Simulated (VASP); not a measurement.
# Zr3Tl (P4/mmm) in VASP: a series of runs

Runs on Zr3Tl. Level: PBEsol. Tasks: single point.

Everything below comes from runs of VASP 6.6.1. Logs are shortened: lines on timing, memory, paths and dates and some standing lists are left out, and cuts for length are marked.

## 1. The cell of the first run

It takes space group P4/mmm (No. 123, tetragonal). The conventional cell has a = 4.340 Å, b = 4.340 Å, c = 4.755 Å, α = 90.00°, β = 90.00°, γ = 90.00°. Within 4.0 Å of Zr (site symmetry mmm) lie 8 Zr at 3.07 to 3.22 Å and 4 Tl at 3.22 Å. Within 4.0 Å of Zr (site symmetry 4/mmm) lie 4 Tl at 3.07 Å and 8 Zr at 3.22 Å. Within 4.0 Å of Tl (site symmetry 4/mmm) lie 12 Zr at 3.07 to 3.22 Å.

## 2. Single point, PBEsol

Input file INCAR:

```
PREC = Accurate
ENCUT = 520
EDIFF = 1E-6
ISMEAR = -1
SIGMA = 0.1
LREAL = F
LASPH = T
NELM = 100
ALGO = Normal
ISIF = 2
LWAVE = F
LCHARG = T
GGA = PS
LELF = T
LVHAR = T
NBANDS = 32
```

Input file KPOINTS:

```
Automatic mesh
0
Gamma
  8 8 8
```

Input file POSCAR:

```
Zr3Tl
1.0
    4.3396830000      0.0000000000      0.0000000000
    0.0000000000      4.3396830000      0.0000000000
    0.0000000000      0.0000000000      4.7549155064
Zr Tl
3 1
Direct
    0.0000000000      0.5000000000      0.5000000000
    0.5000000000      0.0000000000      0.5000000000
    0.5000000000      0.5000000000      0.0000000000
    0.0000000000      0.0000000000      0.0000000000
```

Potentials or basis: VASP PAW PBE potentials, release 64 (Zr_sv, Tl_d).

On the command line:

```
cat potpaw_PBE.64/Zr_sv/POTCAR potpaw_PBE.64/Tl_d/POTCAR > POTCAR
mpirun -np 1 vasp_std > vasp.out
```

OUTCAR:

```text
PREC = Accurate
   ENCUT = 520
   EDIFF = 1E-6
   ISMEAR = -1
   LREAL = F
   LASPH = T
   NELM = 100
   ISIF = 2
   GGA = PS

 ion  position               nearest neighbor table
   1  0.000  0.500  0.500-   2 3.07   2 3.07   2 3.07   2 3.07   4 3.22   3 3.22   4 3.22   4 3.22
                             4 3.22   3 3.22   3 3.22   3 3.22
   2  0.500  0.000  0.500-   1 3.07   1 3.07   1 3.07   1 3.07   4 3.22   3 3.22   3 3.22   3 3.22
                             4 3.22   4 3.22   4 3.22   3 3.22
   3  0.500  0.500  0.000-   4 3.07   4 3.07   4 3.07   4 3.07   2 3.22   2 3.22   2 3.22   2 3.22
                             1 3.22   1 3.22   1 3.22   1 3.22
   4  0.000  0.000  0.000-   3 3.07   3 3.07   3 3.07   3 3.07   2 3.22   1 3.22   2 3.22   1 3.22
                             2 3.22   1 3.22   2 3.22   1 3.22

  LATTYP: Found a simple tetragonal cell.
 ALAT       =     4.3396830000
 C/A-ratio  =     1.0956826815

  Lattice vectors:

 A1 = (   4.3396830000,   0.0000000000,   0.0000000000)
 A2 = (   0.0000000000,   4.3396830000,   0.0000000000)
 A3 = (   0.0000000000,   0.0000000000,   4.7549155064)

Analysis of symmetry for initial positions (statically):
=====================================================================
 Subroutine PRICEL returns:
 Original cell was already a primitive cell.

 Routine SETGRP: Setting up the symmetry group for a
 simple tetragonal supercell.

 Subroutine GETGRP returns: Found 16 space group operations
 (whereof 16 operations were pure point group operations)
 out of a pool of 16 trial point group operations.

The static configuration has the point symmetry D_4h.

Analysis of symmetry for dynamics (positions and initial velocities):
=====================================================================
 Subroutine PRICEL returns:
 Original cell was already a primitive cell.

 Routine SETGRP: Setting up the symmetry group for a
 simple tetragonal supercell.

 Subroutine GETGRP returns: Found 16 space group operations
 (whereof 16 operations were pure point group operations)
 out of a pool of 16 trial point group operations.

The dynamic configuration has the point symmetry D_4h.

 Subroutine INISYM returns: Found 16 space group operations
 (whereof 16 operations are pure point group operations),
 and found     1 'primitive' translations

----------------------------------------------------------------------------------------

                                     Primitive cell

  volume of cell :      89.5486

  direct lattice vectors                    reciprocal lattice vectors
     4.339683000  0.000000000  0.000000000     0.230431578  0.000000000  0.000000000
     0.000000000  4.339683000  0.000000000     0.000000000  0.230431578  0.000000000
     0.000000000  0.000000000  4.754915506     0.000000000  0.000000000  0.210308679

  length of vectors
     4.339683000  4.339683000  4.754915506     0.230431578  0.230431578  0.210308679

  position of ions in fractional coordinates (direct lattice)
     0.000000000  0.500000000  0.500000000
     0.500000000  0.000000000  0.500000000
     0.500000000  0.500000000  0.000000000
     0.000000000  0.000000000  0.000000000

  ion indices of the primitive-cell ions
   primitive index   ion index
                 1           1
                 2           2
                 3           3
                 4           4

----------------------------------------------------------------------------------------

 KPOINTS: Automatic mesh

Automatic generation of k-mesh.
 Grid dimensions read from file:
 generate k-points for:    8    8    8

 Generating k-lattice:

  Cartesian coordinates                     Fractional coordinates (reciprocal lattice)
     0.028803947  0.000000000  0.000000000     0.125000000  0.000000000  0.000000000
     0.000000000  0.028803947  0.000000000     0.000000000  0.125000000  0.000000000
     0.000000000  0.000000000  0.026288585     0.000000000  0.000000000  0.125000000

  Length of vectors
     0.028803947  0.028803947  0.026288585

  Shift w.r.t. Gamma in fractional coordinates (k-lattice)
     0.000000000  0.000000000  0.000000000

 Subroutine IBZKPT returns following result:
 ===========================================

 Found     75 irreducible k-points:

 Following reciprocal coordinates:
            Coordinates               Weight
  0.000000  0.000000  0.000000      1.000000
  0.125000  0.000000  0.000000      4.000000
  0.250000  0.000000  0.000000      4.000000
  0.375000  0.000000  0.000000      4.000000
  0.500000  0.000000  0.000000      2.000000
  0.125000  0.125000  0.000000      4.000000
[... 16 lines left out ...]
  0.375000  0.125000  0.125000     16.000000
  0.500000  0.125000  0.125000      8.000000
 [... further k-points ...]
   k-points           NKPTS =     75   k-points in BZ     NKDIM =     75   number of bands    NBANDS=     32
   number of dos      NEDOS =    301   number of ions     NIONS =      4
   total plane-waves  NPLWV =  36864
   dimension x,y,z NGX =    32 NGY =   32 NGZ =   36
   dimension x,y,z NGXF=    64 NGYF=   64 NGZF=   72
   ions per type =               3   1
   NGX,Y,Z   is equivalent  to a cutoff of  12.26, 12.26, 12.59 a.u.
   NGXF,Y,Z  is equivalent  to a cutoff of  24.52, 24.52, 25.17 a.u.
 SYSTEM =  unknown system
   PREC   = accura    normal or accurate (medium, high low for compatibility)
   ISTART =      0    job   : 0-new  1-cont  2-samecut
   ICHARG =      2    charge: 1-file 2-atom 10-const
   ISPIN  =      1    spin polarized calculation?
   LNONCOLLINEAR =      F non collinear calculations
   LSORBIT =      F    spin-orbit coupling
   LASPH  =      T    aspherical Exc in radial PAW
   ENCUT  =  520.0 eV  38.22 Ry    6.18 a.u.   8.07  8.07  8.84*2*pi/ulx,y,z
   NELM   =    100;   NELMIN=  2; NELMDL= -5     # of ELM steps
   EDIFF  = 0.1E-05   stopping-criterion for ELM
   LREAL  =      F    real-space projection
   EDIFFG = 0.1E-04   stopping-criterion for IOM
   NSW    =      0    number of steps for IOM
   IBRION =     -1    ionic relax: 0-MD 1-quasi-New 2-CG
   NFREE  =      0    steps in history (QN), initial steepest desc. (CG)
   ISIF   =      2    stress and relaxation
   ISYM   =      2    0-nonsym 1-usesym 2-fastsym
   POTIM  = 0.5000    time-step for ionic-motion
   TEBEG  =    0.0;   TEEND  =   0.0 temperature during run
   PSTRESS=    0.0 pullay stress
   NELECT =      49.0000    total number of electrons
   NUPDOWN=      -1.0000    fix difference up-down
   EMIN   =  10.00;   EMAX   =-10.00  energy-range for DOS
   EFERMI =   0.00;   METHOD = LEGACY
   ISMEAR =    -1;   SIGMA  =   0.10  broadening in eV -4-tet -1-fermi 0-gaus
   EFERMI_NEDOS =   21; number of points for ismear=-14 and -15
   IALGO  =     38    algorithm
   IMIX   =      4    mixing-type and parameters
     AMIX     =   0.40;   BMIX     =  1.00
     AMIX_MAG =   1.60;   BMIX_MAG =  1.00
  volume/ion in A,a.u.               =      22.39       151.08
  Fermi-wavevector in a.u.,A,eV,Ry     =   1.339021  2.530382 24.394921  1.792976
  Thomas-Fermi vector in A             =   2.467445
   LORBIT       =      0    0 simple, 1 ext, 2 COOP (PROOUT), +10 PAW based schemes
   GGA     = PS    functional components
   LHFCALC =     F    Hartree Fock is set to
   AEXX    =    0.0000 exact exchange contribution
   IVDW    =     0    specifies the selected vdW correction
   LEPSILON=     F    determine dielectric tensor
   LRPA    =     F    only Hartree local field effects (RPA)
 non-spin polarized calculation
  energy-cutoff  :      520.00
  volume of cell :       89.55
 maximum number of plane-waves:      2444
   NGX = 17   NGY = 17   NGZ = 17

 number of electron      49.0000001 magnetization

 Free energy of the ion-electron system (eV)
  ---------------------------------------------------
  ext. energy  EPLUGINS =         0.00000000
  ---------------------------------------------------
  free energy    TOTEN  =       -30.55624918 eV

  energy without entropy =      -30.41450689  energy(sigma->0) =      -30.48537804

 E-fermi :   9.1517     XC(G=0): -11.4586

 val. band max:        9.1492079539   @ k =   0.2500   0.1250   0.0000
 cond. band min:       9.1709248560   @ k =   0.2500   0.2500   0.3750
 fundamental gap:      0.0217169020
 Fermi energy:         9.1516853984

 k-point     1 :       0.0000    0.0000    0.0000
  band No.  band energies     occupation
      1     -39.4899      2.00000
      2     -39.3604      2.00000
      3     -39.2563      2.00000
      4     -17.8436      2.00000
      5     -17.8436      2.00000
      6     -17.8349      2.00000
[... 24 lines left out ...]
     31      12.5441      0.00000
     32      13.7174      0.00000

 k-point     2 :       0.1250    0.0000    0.0000
  band No.  band energies     occupation
      1     -39.4852      2.00000
      2     -39.3591      2.00000
      3     -39.2621      2.00000
      4     -17.8247      2.00000
      5     -17.8220      2.00000
      6     -17.8189      2.00000
[... 24 lines left out ...]
     31      12.5822      0.00000
     32      13.6024      0.00000

 k-point     3 :       0.2500    0.0000    0.0000
  band No.  band energies     occupation
      1     -39.4733      2.00000
      2     -39.3544      2.00000
      3     -39.2783      2.00000
      4     -17.7752      2.00000
      5     -17.7740      2.00000
      6     -17.7607      2.00000
[... 24 lines left out ...]
     31      12.4086      0.00000
     32      12.9962      0.00000

 k-point     4 :       0.3750    0.0000    0.0000
  band No.  band energies     occupation
      1     -39.4602      2.00000
      2     -39.3449      2.00000
      3     -39.3005      2.00000
      4     -17.7194      2.00000
      5     -17.7136      2.00000
      6     -17.6780      2.00000
[... 654 lines left out ...]
     31      12.2002      0.00000
     32      12.7692      0.00000

 k-point    23 :       0.3750    0.1250    0.1250
  band No.  band energies     occupation
      1     -39.4550      2.00000
      2     -39.3463      2.00000
      3     -39.3040      2.00000
      4     -17.7910      2.00000
      5     -17.6750      2.00000
      6     -17.6622      2.00000
[... 24 lines left out ...]
     31      12.2441      0.00000
     32      12.2702      0.00000

 k-point    24 :       0.5000    0.1250    0.1250
  band No.  band energies     occupation
      1     -39.4501      2.00000
      2     -39.3339      2.00000
      3     -39.3210      2.00000
      4     -17.7308      2.00000
      5     -17.6932      2.00000
      6     -17.6253      2.00000
[... 24 lines left out ...]
     31      11.7647      0.00000
     32      12.1779      0.00000

 [... further k-points ...]
[... 5 lines left out ...]
  --------------------------------------------------------------------------------------
  -------------------------------------------------------------------------------------
  Total       -0.9666682     -0.9666682     -3.7274220      0.0000000     -0.0000000      0.0000000
  in kB      -17.2953435    -17.2953435    -66.6899397      0.0000000     -0.0000000      0.0000000
  external PRESSURE =     -33.7602089 kB  Pullay stress =       0.0000000 kB

 VOLUME and BASIS-vectors are now :
 -----------------------------------------------------------------------------
  energy-cutoff  :      520.00
  volume of cell :       89.55
      direct lattice vectors                 reciprocal lattice vectors
     4.339683000  0.000000000  0.000000000     0.230431578  0.000000000  0.000000000
     0.000000000  4.339683000  0.000000000     0.000000000  0.230431578  0.000000000
     0.000000000  0.000000000  4.754915506     0.000000000  0.000000000  0.210308679

 POSITION                                       TOTAL-FORCE (eV/Angst)
 -----------------------------------------------------------------------------------
      0.00000      2.16984      2.37746         0.000000      0.000000      0.000000
      2.16984      0.00000      2.37746         0.000000      0.000000      0.000000
      2.16984      2.16984      0.00000         0.000000      0.000000      0.000000
      0.00000      0.00000      0.00000         0.000000      0.000000      0.000000
 -----------------------------------------------------------------------------------
    total drift:                                0.000000     -0.000000     -0.000000

  FREE ENERGIE OF THE ION-ELECTRON SYSTEM (eV)
  ---------------------------------------------------
  free  energy   TOTEN  =       -30.5562491771 eV

  energy  without entropy=      -30.4145068940  energy(sigma->0) =      -30.48537804
```

Wall time 3.8 min (1 thread of Intel Xeon 8259CL, shared host); peak memory 0.31 GiB.

Results:

```
Free energy            : -30.5562 eV
Pressure               : -3.4 GPa
Band gap on the k mesh : zero (an odd number of electrons rules out a gap without spin polarisation)
```

Stress tensor (GPa, compression positive):
```
-1.73  0.00  0.00
 0.00 -1.73  0.00
 0.00  0.00 -6.67
```

Levels at points of the mesh, in eV from the Fermi level:
| k point | band 22 | band 23 | band 24 | band 25 | band 26 | band 27 |
| --- | --- | --- | --- | --- | --- | --- |
| (0.00, 0.00, 0.00) | -1.24 | -1.24 | -1.21 | 0.22 | 1.33 | 1.33 |
| (0.50, 0.00, 0.00) | -1.33 | -0.90 | 0.05 | 0.49 | 0.89 | 1.26 |
| (0.50, 0.50, 0.00) | -0.87 | -0.77 | -0.51 | -0.51 | 0.74 | 0.74 |
| (0.00, 0.00, 0.50) | -1.30 | -1.14 | 0.04 | 0.28 | 0.89 | 0.89 |
| (0.50, 0.00, 0.50) | -1.13 | -0.57 | -0.43 | -0.21 | 1.01 | 1.07 |
| (0.50, 0.50, 0.50) | -0.97 | -0.97 | -0.75 | 0.41 | 0.41 | 1.24 |

Caveat: the cell stands under tension; the PAW data sets were made with another functional, which shifts forces and pressure a little; spin-orbit coupling is left out, which moves the levels of the heavy elements.

## 3. Single point, PBEsol

Input file INCAR:

```
SYSTEM = Zr3Tl
  ALGO = Normal
  EDIFF = 1E-7
  ENCUT = 520
  GGA = PS
  ISIF = 2
  ISMEAR = -1
  LASPH = .True.
  LCHARG = .False.
  LREAL = .False.
  LWAVE = .False.
  NBANDS = 32
  NELM = 100
  PREC = Accurate
  SIGMA = 0.1
```

Input file KPOINTS:

```
k-points
0
Gamma
  8 8 8
  0 0 0
```

Input file POSCAR:

```
Zr3Tl
1.0
    4.3844220000      0.0000000000      0.0000000000
    0.0000000000      4.3844220000      0.0000000000
    0.0000000000      0.0000000000      4.6583715119
Zr Tl
3 1
Direct
    0.0000000000      0.5000000000      0.5000000000
    0.5000000000      0.0000000000      0.5000000000
    0.5000000000      0.5000000000      0.0000000000
    0.0000000000      0.0000000000      0.0000000000
```

Potentials or basis: VASP PAW PBE potentials, release 64 (Zr_sv, Tl_d).

On the command line:

```
cat potpaw_PBE.64/Zr_sv/POTCAR potpaw_PBE.64/Tl_d/POTCAR > POTCAR
mpirun -np 1 vasp_std > vasp.out
```

Run time: 4.5 min. Hardware: 1 thread of Intel Xeon 8259CL, shared host; peak memory 0.33 GiB.

Results (log left out):

```
Free energy            : -30.6032 eV
Pressure               : -3.5 GPa
Band gap on the k mesh : zero (an odd number of electrons rules out a gap without spin polarisation)
```

Stress tensor (GPa, compression positive):
```
-2.37  0.00  0.00
 0.00 -2.37  0.00
 0.00  0.00 -5.62
```

Levels at points of the mesh, in eV from the Fermi level:
```tsv
k point	band 22	band 23	band 24	band 25	band 26	band 27
(0.00, 0.00, 0.00)	-1.29	-1.29	-1.29	0.41	1.16	1.16
(0.50, 0.00, 0.00)	-1.42	-0.98	0.04	0.55	0.82	1.12
(0.50, 0.50, 0.00)	-0.95	-0.68	-0.52	-0.52	0.78	0.78
(0.00, 0.00, 0.50)	-1.41	-1.12	0.02	0.45	0.82	0.82
(0.50, 0.00, 0.50)	-1.12	-0.55	-0.46	-0.31	0.96	1.00
(0.50, 0.50, 0.50)	-0.99	-0.99	-0.84	0.48	0.48	1.03
```

Caveat: the cell stands under tension; the PAW data sets were made with another functional, which shifts forces and pressure a little; spin-orbit coupling is left out, which moves the levels of the heavy elements.

The gap in the log of VASP goes by the Fermi energy; the results here count the filled bands.